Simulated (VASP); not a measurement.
# HfO2 (Fm-3m) in VASP: further runs

The runs below take HfO2 through G0W0 quasiparticle levels, with PBE.

Program: VASP 6.6.1. These are calculated values, not measurements. Logs are shortened: lines on timing, memory, paths and dates and some standing lists are left out, and cuts for length are marked.

**1. Starting point**

It takes space group Fm-3m (No. 225, cubic). Conventional cell: a = 5.115 Å, b = 5.115 Å, c = 5.115 Å, α = 90.00°, β = 90.00°, γ = 90.00°. Hf (site symmetry m-3m) is surrounded by 8 O at 2.21 Å. Around O (site symmetry -43m) lie 4 Hf at 2.21 Å.

Measurements of this composition are mostly on another form, of space group No. 14.

**2. G0W0 quasiparticle levels, PBE**

File POSCAR:

```
HfO2
1.0
    0.0000000000      2.5575000000      2.5575000000
    2.5575000000      0.0000000000      2.5575000000
    2.5575000000      2.5575000000      0.0000000000
Hf O
1 2
Direct
    0.0000000000      0.0000000000      0.0000000000
    0.7500000000      0.7500000000      0.7500000000
    0.2500000000      0.2500000000      0.2500000000
```

File INCAR.step1:

```
SYSTEM = HfO2
PREC = Accurate ; ENCUT = 450
EDIFF = 1E-8 ; ISMEAR = 0
SIGMA = 0.01 ; LREAL = .FALSE.
LASPH = .TRUE. ; NELM = 100
ALGO = Normal ; LWAVE = .TRUE.
LCHARG = .FALSE. ; GGA = PE
```

File INCAR.step2:

```
SYSTEM = HfO2
PREC = Accurate ; ENCUT = 450
EDIFF = 1E-8 ; ISMEAR = 0
SIGMA = 0.01 ; LREAL = .FALSE.
LASPH = .TRUE. ; NELM = 1
ALGO = Exact ; LWAVE = .TRUE.
LCHARG = .FALSE. ; GGA = PE
NBANDS = 24 ; LOPTICS = .TRUE.
ISTART = 1
```

File INCAR.step3:

```
SYSTEM = HfO2
PREC = Accurate ; ENCUT = 450
EDIFF = 1E-8 ; ISMEAR = 0
SIGMA = 0.01 ; LREAL = .FALSE.
LASPH = .TRUE. ; ALGO = EVGW0
LWAVE = .FALSE. ; LCHARG = .FALSE.
GGA = PE ; NELMGW = 1
NBANDS = 24 ; ENCUTGW = 200
NOMEGA = 48 ; PRECFOCK = Fast
ISTART = 1 ; NBANDSGW = 20
```

File KPOINTS:

```
Automatic mesh
0
G
  3 3 3
  0 0 0
```

Potentials or basis: VASP PAW PBE potentials, release 64 (Hf_sv_GW, O_GW).

Run with:

```
cat potpaw_PBE.64/Hf_sv_GW/POTCAR potpaw_PBE.64/O_GW/POTCAR > POTCAR
cp INCAR.step1 INCAR
mpirun -np 1 vasp_std > vasp.out
cp INCAR.step2 INCAR
mpirun -np 1 vasp_std > vasp.out
cp INCAR.step3 INCAR
mpirun -np 1 vasp_std > vasp.out
```

OUTCAR:

```text
SYSTEM = HfO2
   PREC = Accurate
   ENCUT = 450
   EDIFF = 1E-8
   ISMEAR = 0
   LREAL = .FALSE.
   LASPH = .TRUE.
   GGA = PE
   NELMGW = 1
   ENCUTGW = 200
   PRECFOCK = Fast
   ISTART = 1

 Found      4 irreducible k-points:

 Following reciprocal coordinates:
            Coordinates               Weight
  0.000000  0.000000  0.000000      1.000000
  0.333333  0.000000  0.000000      8.000000
  0.333333  0.333333  0.000000      6.000000
 -0.333333  0.333333  0.000000     12.000000
   k-points           NKPTS =      4   k-points in BZ     NKDIM =     27   number of bands    NBANDS=     24
   number of dos      NEDOS =    301   number of ions     NIONS =      3
   total plane-waves  NPLWV =  21952
   dimension x,y,z NGX =    28 NGY =   28 NGZ =   28
   dimension x,y,z NGXF=    56 NGYF=   56 NGZF=   56
   ions per type =               1   2
   NGX,Y,Z   is equivalent  to a cutoff of  12.87, 12.87, 12.87 a.u.
   NGXF,Y,Z  is equivalent  to a cutoff of  25.74, 25.74, 25.74 a.u.
 SYSTEM =  HfO2
   PREC   = accura    normal or accurate (medium, high low for compatibility)
   ISTART =      1    job   : 0-new  1-cont  2-samecut
   ICHARG =      0    charge: 1-file 2-atom 10-const
   ISPIN  =      1    spin polarized calculation?
   LNONCOLLINEAR =      F non collinear calculations
   LSORBIT =      F    spin-orbit coupling
   LASPH  =      T    aspherical Exc in radial PAW
   ENCUT  =  450.0 eV  33.07 Ry    5.75 a.u.   6.26  6.26  6.26*2*pi/ulx,y,z
   NELM   =     60;   NELMIN=  2; NELMDL=  0     # of ELM steps
   EDIFF  = 0.1E-07   stopping-criterion for ELM
   LREAL  =      F    real-space projection
   EDIFFG = 0.1E-06   stopping-criterion for IOM
   NSW    =      0    number of steps for IOM
   IBRION =     -1    ionic relax: 0-MD 1-quasi-New 2-CG
   NFREE  =      0    steps in history (QN), initial steepest desc. (CG)
   ISIF   =      0    stress and relaxation
   ISYM   =      3    0-nonsym 1-usesym 2-fastsym
   POTIM  = 0.5000    time-step for ionic-motion
   TEBEG  =    0.0;   TEEND  =   0.0 temperature during run
   PSTRESS=    0.0 pullay stress
   NELECT =      24.0000    total number of electrons
   NUPDOWN=      -1.0000    fix difference up-down
   EMIN   =  10.00;   EMAX   =-10.00  energy-range for DOS
   EFERMI =   0.00;   METHOD = LEGACY
   ISMEAR =     0;   SIGMA  =   0.01  broadening in eV -4-tet -1-fermi 0-gaus
   EFERMI_NEDOS =   21; number of points for ismear=-14 and -15
   IALGO  =     38    algorithm
   IMIX   =      4    mixing-type and parameters
     AMIX     =   0.40;   BMIX     =  1.00
     AMIX_MAG =   1.60;   BMIX_MAG =  1.00
  volume/ion in A,a.u.               =      11.15        75.26
  Fermi-wavevector in a.u.,A,eV,Ry     =   1.465502  2.769396 29.221160  2.147695
  Thomas-Fermi vector in A             =   2.581351
   LORBIT       =      0    0 simple, 1 ext, 2 COOP (PROOUT), +10 PAW based schemes
   GGA     = PE    functional components
   LHFCALC =     T    Hartree Fock is set to
   PRECFOCK=fast      Normal, Fast or Accurate (Low or Medium for compatibility)
   ENCUT4O =  -1.0   cutoff for four orbital integrals eV
   NKREDX  =     1    reduce k-point grid by
   NKREDY  =     1    reduce k-point grid by
   NKREDZ  =     1    reduce k-point grid by
   AEXX    =    1.0000 exact exchange contribution
   HFSCREEN=    0.0000 screening length (either q_TF or 0.3 A-1)
   HFSCREENC=   0.0000 screening length for correlation (either q_TF or 0.3 A-1)
   ENCUTFOCK=  -1.0 apply spherical cutoff to Coloumb kernel
   IVDW    =     0    specifies the selected vdW correction
   LEPSILON=     F    determine dielectric tensor
   LRPA    =     F    only Hartree local field effects (RPA)
   LRPAFORCE           =     F    calculate RPA forces
   ENCUTGW             = 200.0    cutoff for response function in eV
   ENCUTGWSOFT         = 160.0    soft cutoff for Coulomb kernel in GW response function in eV
   ENCUTLF             =  -1.0    cutoff for local field effects
   NELMGW              =     1    number of iterations in solving QP/BSE equation
   NELMHF              =     1    number of iterations in the inner HF iteration
   NKREDLFX            =     1    NKREDLFY  =   1   NKREDLFZ  =   1
 non-spin polarized calculation
 Gauss-broadening in eV      SIGMA  =   0.01
  energy-cutoff  :      450.00
  volume of cell :       33.46
 maximum number of plane-waves:       745
 NGX is ok and might be reduce to    28
  NGX = 14; NGY = 14; NGZ = 14
   NGX = 13   NGY = 13   NGZ = 13
 maximum number of plane-waves:       220

 QP shifts <psi_nk| G(iteration)W_0 |psi_nk>: iteration 1
 for sc-GW calculations column KS-energies equals QP-energies in previous step
 and V_xc(KS)=  KS-energies - (<T + V_ion + V_H > + <T+V_H+V_ion>^1  + <V_x>^1)

 k-point   1 :       0.0000    0.0000    0.0000
  band No.  KS-energies  QP-energies   sigma(KS)   V_xc(KS)     V^pw_x(r,r')   Z            occupation Imag(sigma)

      1     -54.6395     -55.6695     -22.4747     -20.6351     -35.0507       0.5599       2.0000       2.2838
      2     -23.0906     -25.1034     -21.9562     -19.3260     -28.0334       0.7653       2.0000       0.7573
      3     -23.0906     -25.1034     -21.9562     -19.3260     -28.0334       0.7653       2.0000       0.7573
      4     -23.0906     -25.1034     -21.9562     -19.3260     -28.0334       0.7653       2.0000       0.7573
      5     -11.9119     -13.6783     -21.0762     -18.5124     -30.3041       0.6890       2.0000       2.0656
      6      -8.9758     -10.7639     -23.1302     -20.6684     -31.9916       0.7263       2.0000       1.7758
[... 12 lines left out ...]
     19      20.6093      22.5759      -7.7320     -10.0620      -4.1801       0.8440       0.0000      -0.4373
     20      20.6093      22.5759      -7.7320     -10.0620      -4.1801       0.8440       0.0000      -0.4373

 k-point   2 :       0.3333    0.0000    0.0000
  band No.  KS-energies  QP-energies   sigma(KS)   V_xc(KS)     V^pw_x(r,r')   Z            occupation Imag(sigma)

      1     -54.6308     -55.6836     -22.4959     -20.6428     -35.0499       0.5682       2.0000       2.3026
      2     -23.3841     -25.4210     -21.8022     -19.1125     -28.1319       0.7573       2.0000       0.9882
      3     -23.1246     -25.1419     -21.9392     -19.3010     -28.0476       0.7647       2.0000       0.7834
      4     -23.1246     -25.1419     -21.9392     -19.3010     -28.0476       0.7647       2.0000       0.7834
      5     -10.9509     -12.7232     -21.7201     -19.1838     -30.6984       0.6988       2.0000       1.9256
      6      -9.6535     -11.4420     -22.6412     -20.1610     -31.4556       0.7211       2.0000       1.8001
[... 12 lines left out ...]
     19      18.5543      20.2704     -10.3205     -12.4225      -6.6291       0.8164       0.0000      -0.4583
     20      23.7307      26.2211      -8.3768     -11.3426      -4.6877       0.8397       0.0000      -0.6524

 k-point   3 :       0.3333    0.3333    0.0000
  band No.  KS-energies  QP-energies   sigma(KS)   V_xc(KS)     V^pw_x(r,r')   Z            occupation Imag(sigma)

      1     -54.6276     -55.6929     -22.5041     -20.6437     -35.0498       0.5726       2.0000       2.3092
      2     -23.4020     -25.4340     -21.8012     -19.1132     -28.1467       0.7560       2.0000       1.0037
      3     -23.1731     -25.1787     -21.9108     -19.2606     -28.0615       0.7568       2.0000       0.8207
      4     -23.1731     -25.1787     -21.9108     -19.2606     -28.0615       0.7568       2.0000       0.8207
      5     -10.4577     -12.2446     -22.1213     -19.5972     -30.8556       0.7079       2.0000       1.8158
      6      -9.9669     -11.7378     -22.4012     -19.9139     -31.3761       0.7120       2.0000       1.8631
[... 12 lines left out ...]
     19      20.3768      22.3164     -10.1672     -12.5091      -6.2979       0.8282       0.0000      -0.6634
     20      23.1037      25.4030      -9.3870     -12.1784      -5.3098       0.8237       0.0000      -0.7272

 k-point   4 :      -0.3333    0.3333    0.0000
  band No.  KS-energies  QP-energies   sigma(KS)   V_xc(KS)     V^pw_x(r,r')   Z            occupation Imag(sigma)

      1     -54.6248     -55.7081     -22.5113     -20.6463     -35.0495       0.5809       2.0000       2.3156
      2     -23.3633     -25.4041     -21.8196     -19.1370     -28.1342       0.7608       2.0000       0.9728
      3     -23.3377     -25.3769     -21.8235     -19.1442     -28.1159       0.7611       2.0000       0.9499
      4     -23.1653     -25.1770     -21.9153     -19.2689     -28.0602       0.7602       2.0000       0.8139
      5     -10.2333     -12.0033     -22.2730     -19.7736     -31.1369       0.7082       2.0000       1.8412
      6      -9.9690     -11.7473     -22.4939     -20.0050     -31.2561       0.7145       2.0000       1.7926
[... 12 lines left out ...]
     19      19.9029      21.8045     -11.4566     -13.7918      -7.6065       0.8143       0.0000      -0.5820
     20      21.6106      23.8612      -9.8859     -12.6287      -5.9351       0.8205       0.0000      -0.6058
```

Run time: 21 s. Hardware: 1 thread of AMD EPYC 9R45 (Zen 5), shared host; peak memory 0.18 GiB.

These settings aren't checked as converged: the numbers below hold their error.

Results:

```
Band gap on the k mesh, mean-field level : 4.40 eV, direct
Quasiparticle gap                        : 6.25 eV
Least direct quasiparticle gap           : 6.26 eV
```

Caveat: the k mesh is coarse (spacing up to 0.71 Å⁻¹), so the values aren't converged; bands, screening cutoff and mesh are small and nothing is extrapolated, so the quasiparticle values aren't converged; spin-orbit coupling is left out, which moves the levels of the heavy elements; an odd mesh through Γ misses points on the zone boundary, where band edges often lie.

[end of part 1 of 2]
